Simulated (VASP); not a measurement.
# HfTeSe (P-6m2) in VASP: notebook

Runs on HfTeSe. Level: PBE. Tasks: single point, relaxation of cell and atoms.

Program: VASP 6.6.1. These are calculated values, not measurements. Logs are shortened: lines on timing, memory, paths and dates and some standing lists are left out, and cuts for length are marked.

## 1. The cell of the first run

It takes space group P-6m2 (No. 187, hexagonal). Conventional cell: a = 4.625 Å, b = 4.625 Å, c = 4.611 Å, α = 90.00°, β = 90.00°, γ = 120.00°. Within 4.7 Å of Hf (site symmetry -6m2) lie 6 Te at 3.53 Å and 6 Se at 3.53 Å and 8 Hf at 4.61 to 4.62 Å. Te (site symmetry -6m2) has 3 Se at 2.67 Å and 6 Hf at 3.53 Å within 3.6 Å. Se (site symmetry -6m2) has 3 Te at 2.67 Å and 6 Hf at 3.53 Å within 3.6 Å.

The cell was generated, and may not be a known phase.

## 2. Single point, PBE

File INCAR:

```
  PREC = Accurate
  ENCUT = 500
  EDIFF = 1E-6
  ISMEAR = 0
  SIGMA = 0.1
  LREAL = F
  LASPH = T
  NELM = 120
  ALGO = Normal
  ISIF = 2
  LWAVE = F
  LCHARG = T
  GGA = PE
  LELF = T
  LVHAR = T
  NBANDS = 18
  GGA_COMPAT = F
```

File KPOINTS:

```
Automatic mesh
0
Gamma
  6 6 4
```

File POSCAR:

```
HfTeSe
1.0
    4.6248781500      0.0000000000      0.0000000000
   -2.3124390800      4.0052619700      0.0000000000
    0.0000000000      0.0000000000      4.6113402600
Hf Te Se
1 1 1
Direct
    0.0000000000      0.0000000000      0.0000000000
    0.3333333300      0.6666666700      0.5000000000
    0.6666666700      0.3333333300      0.5000000000
```

Potentials or basis: VASP PAW PBE potentials, release 64 (Hf_pv, Te, Se).

Launch:

```
> cat potpaw_PBE.64/Hf_pv/POTCAR potpaw_PBE.64/Te/POTCAR potpaw_PBE.64/Se/POTCAR > POTCAR
> mpirun -np 1 vasp_std > vasp.out
```

OUTCAR:

```text
PREC = Accurate
   ENCUT = 500
   EDIFF = 1E-6
   ISMEAR = 0
   LREAL = F
   LASPH = T
   NELM = 120
   ISIF = 2
   GGA = PE

 ion  position               nearest neighbor table
   1  0.000  0.000  0.000-   2 3.53   2 3.53   2 3.53   2 3.53   2 3.53   2 3.53
   2  0.333  0.667  0.500-   3 2.67   3 2.67   3 2.67   1 3.53   1 3.53   1 3.53   1 3.53   1 3.53
                             1 3.53
   3  0.667  0.333  0.500-   2 2.67   2 2.67   2 2.67

  LATTYP: Found a hexagonal cell.
 ALAT       =     4.6248781500
 C/A-ratio  =     0.9970728115

  Lattice vectors:

 A1 = (   4.6248781500,   0.0000000000,   0.0000000000)
 A2 = (  -2.3124390800,   4.0052619700,   0.0000000000)
 A3 = (   0.0000000000,   0.0000000000,   4.6113402600)

Analysis of symmetry for initial positions (statically):
=====================================================================
 Subroutine PRICEL returns:
 Original cell was already a primitive cell.

 Routine SETGRP: Setting up the symmetry group for a
 hexagonal supercell.

 Subroutine GETGRP returns: Found 12 space group operations
 (whereof 12 operations were pure point group operations)
 out of a pool of 24 trial point group operations.

The static configuration has the point symmetry D_3h.

Analysis of symmetry for dynamics (positions and initial velocities):
=====================================================================
 Subroutine PRICEL returns:
 Original cell was already a primitive cell.

 Routine SETGRP: Setting up the symmetry group for a
 hexagonal supercell.

 Subroutine GETGRP returns: Found 12 space group operations
 (whereof 12 operations were pure point group operations)
 out of a pool of 24 trial point group operations.

The dynamic configuration has the point symmetry D_3h.

 Subroutine INISYM returns: Found 12 space group operations
 (whereof 12 operations are pure point group operations),
 and found     1 'primitive' translations

----------------------------------------------------------------------------------------

                                     Primitive cell

  volume of cell :      85.4198

  direct lattice vectors                    reciprocal lattice vectors
     4.624878150  0.000000000  0.000000000     0.216221913  0.124835780  0.000000000
    -2.312439080  4.005261970  0.000000000     0.000000000  0.249671559  0.000000000
     0.000000000  0.000000000  4.611340260     0.000000000  0.000000000  0.216856693

  length of vectors
     4.624878150  4.624878155  4.611340260     0.249671559  0.249671559  0.216856693

  position of ions in fractional coordinates (direct lattice)
     0.000000000  0.000000000  0.000000000
     0.333333330  0.666666670  0.500000000
     0.666666670  0.333333330  0.500000000

  ion indices of the primitive-cell ions
   primitive index   ion index
                 1           1
                 2           2
                 3           3

----------------------------------------------------------------------------------------

 KPOINTS: Automatic mesh

Automatic generation of k-mesh.
 Grid dimensions read from file:
 generate k-points for:    6    6    4

 Generating k-lattice:

  Cartesian coordinates                     Fractional coordinates (reciprocal lattice)
     0.036036985  0.020805963  0.000000000     0.166666667  0.000000000  0.000000000
     0.000000000  0.041611926  0.000000000     0.000000000  0.166666667  0.000000000
     0.000000000  0.000000000  0.054214173     0.000000000  0.000000000  0.250000000

  Length of vectors
     0.041611927  0.041611926  0.054214173

  Shift w.r.t. Gamma in fractional coordinates (k-lattice)
     0.000000000  0.000000000  0.000000000

 Subroutine IBZKPT returns following result:
 ===========================================

 Found     21 irreducible k-points:

 Following reciprocal coordinates:
            Coordinates               Weight
  0.000000  0.000000  0.000000      1.000000
  0.166667  0.000000  0.000000      6.000000
  0.333333 -0.000000  0.000000      6.000000
  0.500000  0.000000  0.000000      3.000000
  0.166667  0.166667  0.000000      6.000000
  0.333333  0.166667  0.000000     12.000000
[... 13 lines left out ...]
  0.333333  0.166667  0.500000     12.000000
  0.333333  0.333333  0.500000      2.000000
   k-points           NKPTS =     21   k-points in BZ     NKDIM =     21   number of bands    NBANDS=     18
   number of dos      NEDOS =    301   number of ions     NIONS =      3
   total plane-waves  NPLWV =  46656
   dimension x,y,z NGX =    36 NGY =   36 NGZ =   36
   dimension x,y,z NGXF=    72 NGYF=   72 NGZF=   72
   ions per type =               1   1   1
   NGX,Y,Z   is equivalent  to a cutoff of  12.94, 12.94, 12.98 a.u.
   NGXF,Y,Z  is equivalent  to a cutoff of  25.88, 25.88, 25.96 a.u.
 SYSTEM =  unknown system
   PREC   = accura    normal or accurate (medium, high low for compatibility)
   ISTART =      0    job   : 0-new  1-cont  2-samecut
   ICHARG =      2    charge: 1-file 2-atom 10-const
   ISPIN  =      1    spin polarized calculation?
   LNONCOLLINEAR =      F non collinear calculations
   LSORBIT =      F    spin-orbit coupling
   LASPH  =      T    aspherical Exc in radial PAW
   ENCUT  =  500.0 eV  36.75 Ry    6.06 a.u.   8.43  8.43  8.41*2*pi/ulx,y,z
   NELM   =    120;   NELMIN=  2; NELMDL= -5     # of ELM steps
   EDIFF  = 0.1E-05   stopping-criterion for ELM
   LREAL  =      F    real-space projection
   EDIFFG = 0.1E-04   stopping-criterion for IOM
   NSW    =      0    number of steps for IOM
   IBRION =     -1    ionic relax: 0-MD 1-quasi-New 2-CG
   NFREE  =      0    steps in history (QN), initial steepest desc. (CG)
   ISIF   =      2    stress and relaxation
   ISYM   =      2    0-nonsym 1-usesym 2-fastsym
   POTIM  = 0.5000    time-step for ionic-motion
   TEBEG  =    0.0;   TEEND  =   0.0 temperature during run
   PSTRESS=    0.0 pullay stress
   NELECT =      22.0000    total number of electrons
   NUPDOWN=      -1.0000    fix difference up-down
   EMIN   =  10.00;   EMAX   =-10.00  energy-range for DOS
   EFERMI =   0.00;   METHOD = LEGACY
   ISMEAR =     0;   SIGMA  =   0.10  broadening in eV -4-tet -1-fermi 0-gaus
   EFERMI_NEDOS =   21; number of points for ismear=-14 and -15
   IALGO  =     38    algorithm
   IMIX   =      4    mixing-type and parameters
     AMIX     =   0.40;   BMIX     =  1.00
     AMIX_MAG =   1.60;   BMIX_MAG =  1.00
  volume/ion in A,a.u.               =      28.47       192.15
  Fermi-wavevector in a.u.,A,eV,Ry     =   1.041589  1.968317 14.761056  1.084907
  Thomas-Fermi vector in A             =   2.176216
   LORBIT       =      0    0 simple, 1 ext, 2 COOP (PROOUT), +10 PAW based schemes
   GGA     = PE    functional components
   LHFCALC =     F    Hartree Fock is set to
   AEXX    =    0.0000 exact exchange contribution
   IVDW    =     0    specifies the selected vdW correction
   LEPSILON=     F    determine dielectric tensor
   LRPA    =     F    only Hartree local field effects (RPA)
 non-spin polarized calculation
 Gauss-broadening in eV      SIGMA  =   0.10
  energy-cutoff  :      500.00
  volume of cell :       85.42
 maximum number of plane-waves:      2195
 NGX is ok and might be reduce to    36
   NGX = 17   NGY = 17   NGZ = 17

 number of electron      22.0000001 magnetization

 Free energy of the ion-electron system (eV)
  ---------------------------------------------------
  ext. energy  EPLUGINS =         0.00000000
  ---------------------------------------------------
  free energy    TOTEN  =       -13.59803514 eV

  energy without entropy =      -13.58198672  energy(sigma->0) =      -13.59001093

 E-fermi :   5.5158     XC(G=0):  -9.7163

 val. band max:        5.4820430638   @ k =   0.1667   0.0000   0.5000
 cond. band min:       5.5760157913   @ k =   0.1667   0.1667   0.5000
 fundamental gap:      0.0939727275
 Fermi energy:         5.5158440794

 k-point     1 :       0.0000    0.0000    0.0000
  band No.  band energies     occupation
      1     -27.3732      2.00000
      2     -27.3732      2.00000
      3     -27.3681      2.00000
      4      -9.9456      2.00000
      5      -3.9691      2.00000
      6       0.0819      2.00000
[... 10 lines left out ...]
     17       6.2655      0.00000
     18      12.3181      0.00000

 k-point     2 :       0.1667    0.0000    0.0000
  band No.  band energies     occupation
      1     -27.3748      2.00000
      2     -27.3736      2.00000
      3     -27.3679      2.00000
      4      -9.7556      2.00000
      5      -4.7253      2.00000
      6      -0.1540      2.00000
[... 10 lines left out ...]
     17       6.6482      0.00000
     18      11.8316      0.00000

 k-point     3 :       0.3333   -0.0000    0.0000
  band No.  band energies     occupation
      1     -27.3781      2.00000
      2     -27.3744      2.00000
      3     -27.3674      2.00000
      4      -9.2538      2.00000
      5      -5.9986      2.00000
      6      -0.5320      2.00000
[... 10 lines left out ...]
     17       7.6839      0.00000
     18       9.5540      0.00000

 k-point     4 :       0.5000    0.0000    0.0000
  band No.  band energies     occupation
      1     -27.3798      2.00000
      2     -27.3749      2.00000
      3     -27.3672      2.00000
      4      -8.8641      2.00000
      5      -6.6872      2.00000
      6      -0.6907      2.00000
[... 10 lines left out ...]
     17       7.7181      0.00000
     18       8.7930      0.00000

 k-point     5 :       0.1667    0.1667    0.0000
  band No.  band energies     occupation
      1     -27.3770      2.00000
      2     -27.3745      2.00000
      3     -27.3675      2.00000
      4      -9.4037      2.00000
      5      -5.6632      2.00000
      6      -0.8215      2.00000
[... 10 lines left out ...]
     17       7.6757      0.00000
     18      10.3185      0.00000

 k-point     6 :       0.3333    0.1667    0.0000
  band No.  band energies     occupation
      1     -27.3790      2.00000
      2     -27.3757      2.00000
      3     -27.3672      2.00000
      4      -8.8808      2.00000
      5      -6.6207      2.00000
      6      -1.4064      2.00000
[... 10 lines left out ...]
     17       8.0577      0.00000
     18       8.9276      0.00000

 k-point     7 :       0.3333    0.3333    0.0000
  band No.  band energies     occupation
      1     -27.3779      2.00000
      2     -27.3778      2.00000
      3     -27.3671      2.00000
      4      -8.6223      2.00000
      5      -6.9635      2.00000
      6      -1.8847      2.00000
[... 10 lines left out ...]
     17       8.8040      0.00000
     18       8.9337      0.00000

 k-point     8 :       0.0000    0.0000    0.2500
  band No.  band energies     occupation
      1     -27.3729      2.00000
      2     -27.3729      2.00000
      3     -27.3708      2.00000
      4      -9.8732      2.00000
      5      -3.9051      2.00000
      6      -0.3549      2.00000
[... 10 lines left out ...]
     17       7.1394      0.00000
     18      11.0525      0.00000
[... 166 lines left out ...]
     17       8.4595      0.00000
     18      10.0931      0.00000

 k-point    17 :       0.3333   -0.0000    0.5000
  band No.  band energies     occupation
      1     -27.3775      2.00000
      2     -27.3740      2.00000
      3     -27.3725      2.00000
      4      -9.1673      2.00000
      5      -5.8604      2.00000
      6      -0.5653      2.00000
[... 10 lines left out ...]
     17       8.2917      0.00000
     18       8.9177      0.00000

 k-point    18 :       0.5000    0.0000    0.5000
  band No.  band energies     occupation
      1     -27.3791      2.00000
      2     -27.3744      2.00000
      3     -27.3722      2.00000
      4      -8.8193      2.00000
      5      -6.5291      2.00000
      6      -0.7644      2.00000
[... 10 lines left out ...]
     17       8.0766      0.00000
     18       8.1991      0.00000

 k-point    19 :       0.1667    0.1667    0.5000
  band No.  band energies     occupation
      1     -27.3764      2.00000
      2     -27.3740      2.00000
      3     -27.3727      2.00000
      4      -9.3021      2.00000
      5      -5.5397      2.00000
      6      -0.6309      2.00000
[... 10 lines left out ...]
     17       8.4829      0.00000
     18       9.9452      0.00000

 k-point    20 :       0.3333    0.1667    0.5000
  band No.  band energies     occupation
      1     -27.3783      2.00000
      2     -27.3752      2.00000
      3     -27.3722      2.00000
      4      -8.8244      2.00000
      5      -6.5038      2.00000
      6      -1.0911      2.00000
[... 10 lines left out ...]
     17       8.6930      0.00000
     18       9.6924      0.00000

 k-point    21 :       0.3333    0.3333    0.5000
  band No.  band energies     occupation
      1     -27.3773      2.00000
      2     -27.3772      2.00000
      3     -27.3721      2.00000
      4      -8.5794      2.00000
      5      -6.8753      2.00000
      6      -1.4021      2.00000
[... 10 lines left out ...]
     17       7.9312      0.00000
     18       9.9728      0.00000

------------------------ aborting loop because EDIFF is reached ----------------------------------------

  FORCE on cell =-STRESS in cart. coord.  units (eV):
  Direction    XX          YY          ZZ          XY          YZ          ZX
  --------------------------------------------------------------------------------------
  -------------------------------------------------------------------------------------
  Total        3.1695175      3.1695175     -7.3918724     -0.0000000      0.0000000      0.0000000
  in kB       59.4491091     59.4491092   -138.6457787     -0.0000001      0.0000000      0.0000000
  external PRESSURE =      -6.5825202 kB  Pullay stress =       0.0000000 kB

 VOLUME and BASIS-vectors are now :
 -----------------------------------------------------------------------------
  energy-cutoff  :      500.00
  volume of cell :       85.42
      direct lattice vectors                 reciprocal lattice vectors
     4.624878150  0.000000000  0.000000000     0.216221913  0.124835780  0.000000000
    -2.312439080  4.005261970  0.000000000     0.000000000  0.249671559  0.000000000
     0.000000000  0.000000000  4.611340260     0.000000000  0.000000000  0.216856693

 POSITION                                       TOTAL-FORCE (eV/Angst)
 -----------------------------------------------------------------------------------
      0.00000      0.00000      0.00000         0.000000     -0.000000      0.000000
     -0.00000      2.67017      2.30567         0.000000     -0.000000      0.000000
      2.31244      1.33509      2.30567        -0.000000      0.000000      0.000000
 -----------------------------------------------------------------------------------
    total drift:                               -0.000002      0.000001      0.000000

  FREE ENERGIE OF THE ION-ELECTRON SYSTEM (eV)
  ---------------------------------------------------
  free  energy   TOTEN  =       -13.5980351426 eV

  energy  without entropy=      -13.5819867225  energy(sigma->0) =      -13.59001093
```

It took 56 s on 1 thread of Intel Xeon 8259CL, shared host; peak memory 0.22 GiB.

Results:

* Free energy: -13.5980 eV
* Pressure: -0.7 GPa
* Band gap on the k mesh: zero (bands 11 and 12 overlap by 1.22 eV)

Caveat: the stress differs along the axes, from -14 to 6 GPa; spin-orbit coupling is left out, which moves the levels of the heavy elements.

## 3. Relaxation of cell and atoms, PBE

File INCAR:

```
SYSTEM = HfTeSe
  PREC = Accurate
  ENCUT = 500
  EDIFF = 1E-7
  ISMEAR = 0
  SIGMA = 0.1
  LREAL = .FALSE.
  LASPH = .TRUE.
  NELM = 120
  ALGO = Normal
  ISIF = 3
  LWAVE = .FALSE.
  LCHARG = .FALSE.
  GGA = PE
  IBRION = 2
  NSW = 100
  EDIFFG = -0.01
  GGA_COMPAT = .FALSE.
  NELMIN = 4
```

File KPOINTS:

```
regular mesh
0
G
  12 12 10
  0 0 0
```

POSCAR is that of step 2.

Potentials or basis: VASP PAW PBE potentials, release 64 (Hf_pv, Te, Se).

Launch:

```
> cat potpaw_PBE.64/Hf_pv/POTCAR potpaw_PBE.64/Te/POTCAR potpaw_PBE.64/Se/POTCAR > POTCAR
> mpirun -np 1 vasp_std > vasp.out
```

It took 56 min on 1 thread of Intel Xeon 8259CL, shared host; peak memory 0.38 GiB.

The run converged. Its results:

- Free energy: -16.1828 eV
- Relaxed volume: 23.08 Å³/atom
- Relaxed cell: a = 5.092 Å, b = 5.092 Å, c = 3.083 Å, α = 90.00°, β = 90.00°, γ = 120.00°
- Space group after relaxing (to 0.1 Å): P-6m2 (No. 187)
- Pressure after relaxing: 0.0 GPa
- Band gap on the k mesh: zero (bands 11 and 12 overlap by 1.02 eV)

Stress tensor (GPa, compression positive):
```
-0.04  0.00  0.00
 0.00 -0.04  0.00
 0.00  0.00  0.04
```

Final structure:
```
Hf Te Se
1.0
     5.09215    0.00000    0.00000
    -2.54607    4.40993    0.00000
     0.00000    0.00000    3.08292
Hf Te Se
1 1 1
Direct
  0.00000 0.00000 0.00000
  0.33333 0.66667 0.50000
  0.66667 0.33333 0.50000
```

Levels at points of the mesh, in eV from the Fermi level:
```csv
k point,band 8,band 9,band 10,band 11,band 12,band 13,band 14,band 15
"(0.00, 0.00, 0.00)",-2.73,-2.65,-2.65,0.08,1.11,2.61,2.61,2.81
"(0.50, 0.00, 0.00)",-1.84,-1.56,-1.34,0.13,0.85,1.91,2.73,2.79
"(0.00, 0.00, 0.50)",-4.11,-3.76,-3.00,-3.00,-0.30,-0.30,3.41,3.86
"(0.50, 0.00, 0.50)",-5.43,-3.52,-0.75,-0.37,0.68,0.91,1.54,1.62
```

Caveat: the volume moved by over 15 % at a fixed basis, so the end points are rough; spin-orbit coupling is left out, which moves the levels of the heavy elements.

The gap in the log of VASP goes by the Fermi energy; the results here count the filled bands.